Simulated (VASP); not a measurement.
# Gap, carriers and strain in KBr, part 2 of 7

Wanted: where the band edges of KBr lie, how heavy the carriers are and how strain moves the gap. The start is a computed cell from the Materials Project.

VASP 6.6.1, plane waves and PAW; the level of theory is named at each step.

So far, least gap on mesh and path (eV): step 3 (bands on a dense mesh) 3.48.

### Step 4. Effective masses

Level of this step: LDA; plane waves and PAW (K_sv, Br) (VASP).

Masses follow from the curvature at each edge; two step lengths test the parabola and the numerical noise.

INCAR reads:

```
SYSTEM = KBr
PREC = Accurate
ENCUT = 400
EDIFF = 1E-08
NELM = 100
ISMEAR = 0
SIGMA = 0.02
LREAL = .FALSE.
ALGO = Normal
GGA = CA
NBANDS = 14
LORBIT = 11
LWAVE = .FALSE.
LCHARG = .FALSE.
KPAR = 4
```

POSCAR reads:

```
KBr
1.0
    4.0434990000      0.0000000000      0.0000000000
    0.0000000000      4.0434990000      0.0000000000
    0.0000000000      0.0000000000      4.0434990000
K Br
1 1
Direct
    0.0000000000      0.0000000000      0.0000000000
    0.5000000000      0.5000000000      0.5000000000
```

KPOINTS reads:

```
Automatic mesh
0
Gamma
8 8 8
0 0 0
```

KPOINTS_OPT reads:

```
points round the band edges
26
Reciprocal
  0.5000000000   0.5000000000   0.0000000000 1
  0.0000000000   0.0000000000   0.0000000000 1
  0.4948516572   0.5000000000   0.0000000000 1
  0.5051483428   0.5000000000   0.0000000000 1
  0.5000000000   0.4948516572   0.0000000000 1
  0.5000000000   0.5051483428   0.0000000000 1
  0.5000000000   0.5000000000  -0.0051483428 1
  0.5000000000   0.5000000000   0.0051483428 1
  0.4806937144   0.5000000000   0.0000000000 1
  0.5193062856   0.5000000000   0.0000000000 1
  0.5000000000   0.4806937144   0.0000000000 1
  0.5000000000   0.5193062856   0.0000000000 1
  0.5000000000   0.5000000000  -0.0193062856 1
  0.5000000000   0.5000000000   0.0193062856 1
 -0.0051483428   0.0000000000   0.0000000000 1
  0.0051483428   0.0000000000   0.0000000000 1
  0.0000000000  -0.0051483428   0.0000000000 1
  0.0000000000   0.0051483428   0.0000000000 1
  0.0000000000   0.0000000000  -0.0051483428 1
  0.0000000000   0.0000000000   0.0051483428 1
 -0.0193062856   0.0000000000   0.0000000000 1
  0.0193062856   0.0000000000   0.0000000000 1
  0.0000000000  -0.0193062856   0.0000000000 1
  0.0000000000   0.0193062856   0.0000000000 1
  0.0000000000   0.0000000000  -0.0193062856 1
  0.0000000000   0.0000000000   0.0193062856 1
```

PAW data sets: K_sv and Br (LDA family, release 64).

Command:

```bash
$ mpirun -np 4 vasp_std
```

The log of the run:

```text
[... set-up lines as in an earlier step ...]
 entering main loop
       N       E                     dE             d eps       ncg     rms          rms(c)
[... 10 cycles as in an earlier step ...]
DAV:  11    -0.668448032705E+01    0.12809E-05   -0.32597E-06  1362   0.117E-02    0.806E-03
DAV:  12    -0.668447996472E+01    0.36233E-06   -0.23639E-06  1142   0.112E-02    0.126E-03
DAV:  13    -0.668447998761E+01   -0.22887E-07   -0.69016E-08  1228   0.256E-03    0.932E-04
DAV:  14    -0.668447998739E+01    0.21328E-09   -0.15914E-08  1054   0.756E-04
   1 F= -.66844800E+01 E0= -.66844800E+01  d E =-.880695E-14
 Start KPOINTS_OPT (optional k-point list driver)
k-point batch [1-26\26]
       N       E                     dE             ncg
DAV:   1    -0.150177428954E+04   -0.82239E+04      728
DAV:   2    -0.385952738731E+04   -0.23578E+04      944
DAV:   3    -0.398737063292E+04   -0.12784E+03      970
DAV:   4    -0.399175026281E+04   -0.43796E+01     1094
DAV:   5    -0.399179768913E+04   -0.47426E-01      982
DAV:   6    -0.399179937937E+04   -0.16902E-02     1076
DAV:   7    -0.399179938779E+04   -0.84141E-05     1002
DAV:   8    -0.399179938793E+04   -0.14311E-06     1044
DAV:   9    -0.399179938794E+04   -0.48581E-08      748
```

The job ended after 7.4 s (4 MPI ranks of Intel Xeon 6975P-C (Granite Rapids), shared host; peak memory 0.62 GiB).

From OUTCAR (step 4):

```text
The static configuration has the point symmetry O_h .

 Found     35 irreducible k-points:

   NELECT =      16.0000    total number of electrons

 E-fermi :  -0.8320

 k-point     1 :       0.0000    0.0000    0.0000
  band No.  band energies     occupation
    ...
      4     -12.8581      2.00000
      5     -12.8581      2.00000
      6      -1.1964      2.00000
      7      -1.1964      2.00000
      8      -1.1964      2.00000
      9       2.5543      0.00000
     10       4.6530      0.00000
     11       4.6530      0.00000
     12       8.5824      0.00000
     13       8.5824      0.00000
    ...

 k-point     2 :       0.1250    0.0000    0.0000
  band No.  band energies     occupation
    ...
      4     -12.8550      2.00000
      5     -12.8358      2.00000
      6      -1.5531      2.00000
      7      -1.1926      2.00000
      8      -1.1926      2.00000
      9       2.9461      0.00000
     10       4.7724      0.00000
     11       4.9806      0.00000
     12       8.5242      0.00000
     13       8.5242      0.00000
    ...

  Total       -1.0832830     -1.0832830     -1.0832830     -0.0000000     -0.0000000     -0.0000000
  in kB      -26.2530928    -26.2530928    -26.2530928     -0.0000000     -0.0000000     -0.0000000
  external PRESSURE =     -26.2530928 kB  Pullay stress =       0.0000000 kB

  FREE ENERGIE OF THE ION-ELECTRON SYSTEM (eV)
  ---------------------------------------------------
  free  energy   TOTEN  =        -6.6844799874 eV

  energy  without entropy=       -6.6844799874  energy(sigma->0) =       -6.68447999

[... 10 parts as in an earlier step ...]

[... 5 further parts left out ...]
```

This step gave:

* SCF cycles: 14
* bands: 14
* irreducible k-points: 35
* Fermi energy: -0.832 eV
* pressure: -2.625 GPa

Central differences; holes have negative curvature. Effective masses along the Cartesian axes:

```
edge  band from the gap  direction  step (Å⁻¹)  mass (electron masses)
 VBM                 -1          x       0.008                  -2.584
 VBM                 -1          y       0.008                  -2.584
 VBM                 -1          z       0.008                 -0.4525
 VBM                 -1          x        0.03                  -3.458
 VBM                 -1          y        0.03                  -3.458
 VBM                 -1          z        0.03                 -0.4732
 CBM                  1          x       0.008                  0.3209
 CBM                  1          y       0.008                  0.3209
 CBM                  1          z       0.008                  0.3209
 CBM                  1          x        0.03                  0.3223
 CBM                  1          y        0.03                  0.3223
 CBM                  1          z        0.03                  0.3223
```

The run ends at a pressure of -2.63 GPa.

### Step 5. Bands with spin-orbit coupling

This step: LDA, spin-orbit coupling; plane waves and PAW (K_sv, Br) (VASP 6.6.1).

Spin-orbit coupling can split and shift the band edges, more so for heavy elements, so the bands are solved again with spinors.

INCAR reads:

```
SYSTEM = KBr
PREC = Accurate
ENCUT = 400
EDIFF = 1E-06
NELM = 100
ISMEAR = 0
SIGMA = 0.02
LREAL = .FALSE.
ALGO = Normal
GGA = CA
LNONCOLLINEAR = .TRUE.
MAGMOM = 0 0 0 0 0 0
NBANDS = 28
GGA_COMPAT = .FALSE.
LASPH = .TRUE.
LSORBIT = .TRUE.
LORBIT = 11
LWAVE = .FALSE.
LCHARG = .FALSE.
KPAR = 4
ISIF = 2
```

POSCAR is that of step 4.

KPOINTS is that of step 4.

KPOINTS_OPT reads:

```
Line mode
16
Line-mode
Reciprocal
  0.00000000   0.00000000   0.00000000 GAMMA
  0.00000000   0.50000000   0.00000000 X

  0.00000000   0.50000000   0.00000000 X
  0.50000000   0.50000000   0.00000000 M

  0.50000000   0.50000000   0.00000000 M
  0.00000000   0.00000000   0.00000000 GAMMA

  0.00000000   0.00000000   0.00000000 GAMMA
  0.50000000   0.50000000   0.50000000 R

  0.50000000   0.50000000   0.50000000 R
  0.00000000   0.50000000   0.00000000 X

  0.50000000   0.50000000   0.00000000 M
  0.50000000   0.50000000   0.50000000 R
```

Command:

```bash
$ mpirun -np 4 vasp_ncl
```

The log of the run:

```text
[... set-up lines as in an earlier step ...]
 entering main loop
       N       E                     dE             d eps       ncg     rms          rms(c)
DAV:   1     0.963712238819E+02    0.96371E+02   -0.59544E+03  1960   0.828E+02
DAV:   2     0.759376904144E+00   -0.95612E+02   -0.90338E+02  2400   0.251E+02
DAV:   3    -0.673721942220E+01   -0.74966E+01   -0.74537E+01  3172   0.587E+01
DAV:   4    -0.692164311474E+01   -0.18442E+00   -0.18387E+00  2780   0.867E+00
DAV:   5    -0.692541608892E+01   -0.37730E-02   -0.37725E-02  2816   0.106E+00    0.296E+00
DAV:   6    -0.675324810757E+01    0.17217E+00   -0.13752E-01  2400   0.236E+00    0.219E+00
DAV:   7    -0.671864916392E+01    0.34599E-01   -0.63047E-02  2444   0.169E+00    0.132E+00
DAV:   8    -0.671713175195E+01    0.15174E-02   -0.11696E-02  3072   0.659E-01    0.674E-01
DAV:   9    -0.671642473344E+01    0.70702E-03   -0.26929E-03  2408   0.381E-01    0.104E-01
DAV:  10    -0.671639693031E+01    0.27803E-04   -0.19616E-04  2636   0.104E-01    0.446E-02
DAV:  11    -0.671641177380E+01   -0.14843E-04   -0.47838E-05  2428   0.561E-02    0.124E-02
DAV:  12    -0.671641180350E+01   -0.29695E-07   -0.11473E-06  2652   0.754E-03
   1 F= -.67164118E+01 E0= -.67164118E+01  d E =-.138960E-17  mag=    -0.0000    -0.0000    -0.0000
 Start KPOINTS_OPT (optional k-point list driver)
k-point batch [1-35\96]
       N       E                     dE             ncg
DAV:   1    -0.234169352562E+04   -0.11453E+05     1960
DAV:   2    -0.577627911783E+04   -0.34346E+04     2288
DAV:   3    -0.605104485078E+04   -0.27477E+03     3228
DAV:   4    -0.605868740956E+04   -0.76426E+01     2792
DAV:   5    -0.605884930858E+04   -0.16190E+00     2892
DAV:   6    -0.605885195681E+04   -0.26482E-02     2792
DAV:   7    -0.605885201154E+04   -0.54732E-04     2840
DAV:   8    -0.605885201246E+04   -0.91789E-06     2088
[...]
k-point batch [71-96\96]
       N       E                     dE             ncg
DAV:   1     0.259841115135E+04   -0.13437E+05     1456
DAV:   2     0.299964933216E+03   -0.22984E+04     1768
DAV:   3     0.118173474709E+03   -0.18179E+03     2416
DAV:   4     0.114006467215E+03   -0.41670E+01     2048
DAV:   5     0.113908216091E+03   -0.98251E-01     2128
DAV:   6     0.113906059841E+03   -0.21562E-02     2128
DAV:   7     0.113905988776E+03   -0.71065E-04     2108
DAV:   8     0.113905988234E+03   -0.54229E-06     1500
```

The job ended after 63 s (4 MPI ranks; peak memory 1.1 GiB).

OUTCAR, selected parts (step 5):

```text
   k-points           NKPTS =     35   k-points in BZ     NKDIM =     35   number of bands    NBANDS=     28

   NELECT =      16.0000    total number of electrons

 E-fermi :  -0.7916

 k-point     1 :       0.0000    0.0000    0.0000
  band No.  band energies     occupation
    ...
     12      -1.5364      1.00000
     13      -1.0325      1.00000
     14      -1.0325      1.00000
     15      -1.0325      1.00000
     16      -1.0325      1.00000
     17       2.5538      0.00000
     18       2.5538      0.00000
     19       4.6526      0.00000
     20       4.6526      0.00000
     21       4.6526      0.00000
    ...

  Total       -1.0859938     -1.0859938     -1.0859938     -0.0000000     -0.0000000      0.0000000
  in kB      -26.3187889    -26.3187889    -26.3187889     -0.0000000     -0.0000000      0.0000000
  external PRESSURE =     -26.3187889 kB  Pullay stress =       0.0000000 kB

  FREE ENERGIE OF THE ION-ELECTRON SYSTEM (eV)
  ---------------------------------------------------
  free  energy   TOTEN  =        -6.7164118035 eV

  energy  without entropy=       -6.7164118035  energy(sigma->0) =       -6.71641180

 Spin-Orbit-Coupling matrix elements
 Ion:    1  E_soc:     -0.0087954
 Ion:    2  E_soc:     -0.0552702

 magnetization (x)
# of ion       s       p       d       tot
------------------------------------------
    1        0.000  -0.000   0.000   0.000
    2       -0.000   0.000  -0.000  -0.000
--------------------------------------------------
tot          0.000  -0.000   0.000   0.000

 magnetization (y)
# of ion       s       p       d       tot
------------------------------------------
    1        0.000   0.000  -0.000   0.000
    2        0.000   0.000   0.000   0.000
--------------------------------------------------
tot          0.000   0.000  -0.000   0.000

 magnetization (z)
# of ion       s       p       d       tot
------------------------------------------
    1        0.000   0.000   0.000   0.000
    2        0.000   0.000   0.000   0.000
--------------------------------------------------
tot          0.000   0.000   0.000   0.000

[... 8 parts as in an earlier step ...]

[... 9 further parts left out ...]
```

LASPH is switched on together with spin-orbit coupling, so the change from the scalar run holds both.

This step gave:

```
SCF cycles                        : 12
bands                             : 28
free energy (TOTEN)               : -6.716 eV
Fermi energy                      : -0.7916 eV
pressure                          : -2.632 GPa
least gap on mesh and path        : 3.458 eV
least direct gap on mesh and path : 3.586 eV
```

The spin moment in the PAW sphere vanishes on all atoms.

On-site spin-orbit energy by atom:

```
atom  on-site spin-orbit energy (eV)
  K1                         -0.0088
 Br2                         -0.0553
```

Electronic bands along the path, in eV, zero at the valence-band top; v1 is the highest filled band, c1 the lowest empty one:

```
          point     v4     v3     v2     v1    c1    c2    c3    c4
              Γ  -0.13  -0.13  -0.13  -0.13  3.46  3.46  5.56  5.56
0.47 of the way  -0.40  -0.40  -0.12  -0.12  4.56  4.56  5.96  5.96
              X  -0.42  -0.42  -0.11  -0.11  6.13  6.13  6.87  6.87
0.47 of the way  -0.88  -0.88  -0.13  -0.13  5.96  5.96  6.36  6.36
              M  -1.32  -1.32   0.00   0.00  4.88  4.88  6.21  6.21
0.47 of the way  -0.99  -0.99  -0.17  -0.17  5.53  5.53  6.29  6.29
              Γ  -0.13  -0.13  -0.13  -0.13  3.46  3.46  5.56  5.56
0.53 of the way  -0.96  -0.96  -0.87  -0.87  6.46  6.46  7.13  7.13
              R  -1.36  -1.36  -1.36  -1.36  7.05  7.05  7.10  7.10
0.47 of the way  -1.05  -1.05  -0.80  -0.80  6.24  6.24  6.86  6.86
              X  -0.42  -0.42  -0.11  -0.11  6.13  6.13  6.87  6.87
      jump to M  -1.32  -1.32   0.00   0.00  4.88  4.88  6.21  6.21
0.53 of the way  -1.34  -1.34  -0.88  -0.88  5.86  5.86  7.35  7.35
              R  -1.36  -1.36  -1.36  -1.36  7.05  7.05  7.10  7.10
```

Of the projections kept (K, Br), the largest for each band there; the rest of the weight can lie on other orbitals:

```
point       v4       v3       v2       v1       c1       c2      c3      c4
    Γ  Br 0.99  Br 0.99  Br 0.98  Br 0.98  Br 0.53  Br 0.53  K 0.85  K 0.85
    X  Br 0.99  Br 0.99  Br 0.99  Br 0.99   K 0.51   K 0.51  K 1.00  K 1.00
    M  Br 0.95  Br 0.95  Br 1.00  Br 1.00   K 0.81   K 0.81  K 0.73  K 0.73
    Γ  Br 0.99  Br 0.99  Br 0.99  Br 0.99  Br 0.53  Br 0.53  K 0.85  K 0.85
    R  Br 0.98  Br 0.98  Br 0.98  Br 0.98   K 0.66   K 0.66  K 0.65  K 0.65
    X  Br 0.99  Br 0.99  Br 0.99  Br 0.99   K 0.51   K 0.51  K 1.00  K 1.00
```

### Step 6. Effective masses with spin-orbit coupling

The masses are taken again with the coupling, at the edges of the step before.

Edit INCAR of step 5 so:

```diff
@@ -3,3 +3,3 @@
 ENCUT = 400
-EDIFF = 1E-06
+EDIFF = 1E-08
 NELM = 100
@@ -20,2 +20 @@
 KPAR = 4
-ISIF = 2
```

POSCAR is that of step 5.

KPOINTS is that of step 5.

KPOINTS_OPT reads:

```
points round the band edges
26
Reciprocal
  0.5000000000   0.5000000000   0.0000000000 1
  0.0000000000   0.0000000000   0.0000000000 1
  0.4948516572   0.5000000000   0.0000000000 1
  0.5051483428   0.5000000000   0.0000000000 1
  0.5000000000   0.4948516572   0.0000000000 1
  0.5000000000   0.5051483428   0.0000000000 1
  0.5000000000   0.5000000000  -0.0051483428 1
  0.5000000000   0.5000000000   0.0051483428 1
  0.4806937144   0.5000000000   0.0000000000 1
  0.5193062856   0.5000000000   0.0000000000 1
  0.5000000000   0.4806937144   0.0000000000 1
  0.5000000000   0.5193062856   0.0000000000 1
  0.5000000000   0.5000000000  -0.0193062856 1
  0.5000000000   0.5000000000   0.0193062856 1
 -0.0051483428   0.0000000000   0.0000000000 1
  0.0051483428   0.0000000000   0.0000000000 1
  0.0000000000  -0.0051483428   0.0000000000 1
  0.0000000000   0.0051483428   0.0000000000 1
  0.0000000000   0.0000000000  -0.0051483428 1
  0.0000000000   0.0000000000   0.0051483428 1
 -0.0193062856   0.0000000000   0.0000000000 1
  0.0193062856   0.0000000000   0.0000000000 1
  0.0000000000  -0.0193062856   0.0000000000 1
  0.0000000000   0.0193062856   0.0000000000 1
  0.0000000000   0.0000000000  -0.0193062856 1
  0.0000000000   0.0000000000   0.0193062856 1
```

Command:

```bash
$ mpirun -np 4 vasp_ncl
```

The log of the run:

```text
[... set-up lines as in an earlier step ...]
 entering main loop
       N       E                     dE             d eps       ncg     rms          rms(c)
[... 11 cycles as in an earlier step ...]
DAV:  12    -0.671641180712E+01   -0.33322E-07   -0.11837E-06  2932   0.754E-03    0.526E-03
DAV:  13    -0.671641195285E+01   -0.14573E-06   -0.39525E-07  2212   0.440E-03    0.207E-03
DAV:  14    -0.671641195605E+01   -0.31935E-08   -0.29599E-08  2568   0.103E-03
   1 F= -.67164120E+01 E0= -.67164120E+01  d E =-.134740E-17  mag=    -0.0000    -0.0000    -0.0000
 Start KPOINTS_OPT (optional k-point list driver)
k-point batch [1-26\26]
       N       E                     dE             ncg
DAV:   1    -0.170376638923E+04   -0.76822E+04     1456
DAV:   2    -0.424281681780E+04   -0.25391E+04     1808
DAV:   3    -0.443944400493E+04   -0.19663E+03     2368
DAV:   4    -0.444284601554E+04   -0.34020E+01     1920
DAV:   5    -0.444295814235E+04   -0.11213E+00     2140
DAV:   6    -0.444296092657E+04   -0.27842E-02     1968
DAV:   7    -0.444296099525E+04   -0.68679E-04     2136
DAV:   8    -0.444296099643E+04   -0.11833E-05     2012
DAV:   9    -0.444296099645E+04   -0.13987E-07     1648
DAV:  10    -0.444296099645E+04   -0.25184E-08     1380
```

The job ended after 41 s (4 MPI ranks; peak memory 1.1 GiB; 2.7 min of CPU time).

OUTCAR, selected parts (step 6):

```text
   NELECT =      16.0000    total number of electrons

 E-fermi :  -0.7916

 k-point     1 :       0.0000    0.0000    0.0000
  band No.  band energies     occupation
    ...
     12      -1.5365      1.00000
     13      -1.0326      1.00000
     14      -1.0326      1.00000
     15      -1.0326      1.00000
     16      -1.0326      1.00000
     17       2.5540      0.00000
     18       2.5540      0.00000
     19       4.6527      0.00000
     20       4.6527      0.00000
     21       4.6527      0.00000
    ...

  Total       -1.0803169     -1.0803169     -1.0803169      0.0000000      0.0000000      0.0000000
  in kB      -26.1812112    -26.1812112    -26.1812112      0.0000000      0.0000000      0.0000000
  external PRESSURE =     -26.1812112 kB  Pullay stress =       0.0000000 kB

  FREE ENERGIE OF THE ION-ELECTRON SYSTEM (eV)
  ---------------------------------------------------
  free  energy   TOTEN  =        -6.7164119560 eV

  energy  without entropy=       -6.7164119560  energy(sigma->0) =       -6.71641196

 Spin-Orbit-Coupling matrix elements
 Ion:    1  E_soc:     -0.0087953
 Ion:    2  E_soc:     -0.0552717

 magnetization (x)
# of ion       s       p       d       tot
------------------------------------------
    1       -0.000   0.000  -0.000  -0.000
    2       -0.000   0.000  -0.000  -0.000
--------------------------------------------------
tot         -0.000   0.000  -0.000  -0.000

 magnetization (y)
# of ion       s       p       d       tot
------------------------------------------
    1        0.000   0.000  -0.000   0.000
    2       -0.000   0.000   0.000  -0.000
--------------------------------------------------
tot          0.000   0.000  -0.000   0.000

 magnetization (z)
# of ion       s       p       d       tot
------------------------------------------
    1       -0.000   0.000   0.000  -0.000
    2        0.000   0.000  -0.000   0.000
--------------------------------------------------
tot          0.000   0.000   0.000   0.000

[... 10 parts as in an earlier step ...]

[... 8 further parts left out ...]
```

Numbers from this step:

```
SCF cycles : 14
pressure   : -2.618 GPa
```

The spin moment in the PAW sphere vanishes on all atoms.

On-site spin-orbit energy by atom:

```
atom  on-site spin-orbit energy (eV)
  K1                         -0.0088
 Br2                         -0.0553
```

Central differences; holes have negative curvature. Effective masses along the Cartesian axes:

```
edge  band from the gap  direction  step (Å⁻¹)  mass (electron masses)
 VBM                 -1          x       0.008                  -2.649
 VBM                 -2          x       0.008                  -2.649
 VBM                 -1          y       0.008                  -2.649
 VBM                 -2          y       0.008                  -2.649
 VBM                 -1          z       0.008                 -0.4588
 VBM                 -2          z       0.008                 -0.4588
 VBM                 -1          x        0.03                   -3.52
 VBM                 -2          x        0.03                   -3.52
 VBM                 -1          y        0.03                   -3.52
 VBM                 -2          y        0.03                   -3.52
 VBM                 -1          z        0.03                  -0.479
 VBM                 -2          z        0.03                  -0.479
 CBM                  1          x       0.008                    0.32
 CBM                  2          x       0.008                    0.32
 CBM                  1          y       0.008                    0.32
 CBM                  2          y       0.008                    0.32
 CBM                  1          z       0.008                    0.32
 CBM                  2          z       0.008                    0.32
 CBM                  1          x        0.03                  0.3215
 CBM                  2          x        0.03                  0.3215
 CBM                  1          y        0.03                  0.3215
 CBM                  2          y        0.03                  0.3215
 CBM                  1          z        0.03                  0.3215
 CBM                  2          z        0.03                  0.3215
```

(Continued in part 3 of 7.)

[Lines on the potential files, build, host, timing and source positions are cut from VASP's logs without a mark.]

[Logs are printed without paths, hosts, clocks, repeated set-up lines and the standing remarks that a program may print on its own settings, such as how far it seeks lower states.]

[Hosts, paths, dates, database ids (printed as entryN), source tags and the programs' standing remarks are cut or masked in the printed files.]

[In band tables of VASP the shares of atoms and orbitals are scaled to a sum of 1 inside the atoms' spheres.]
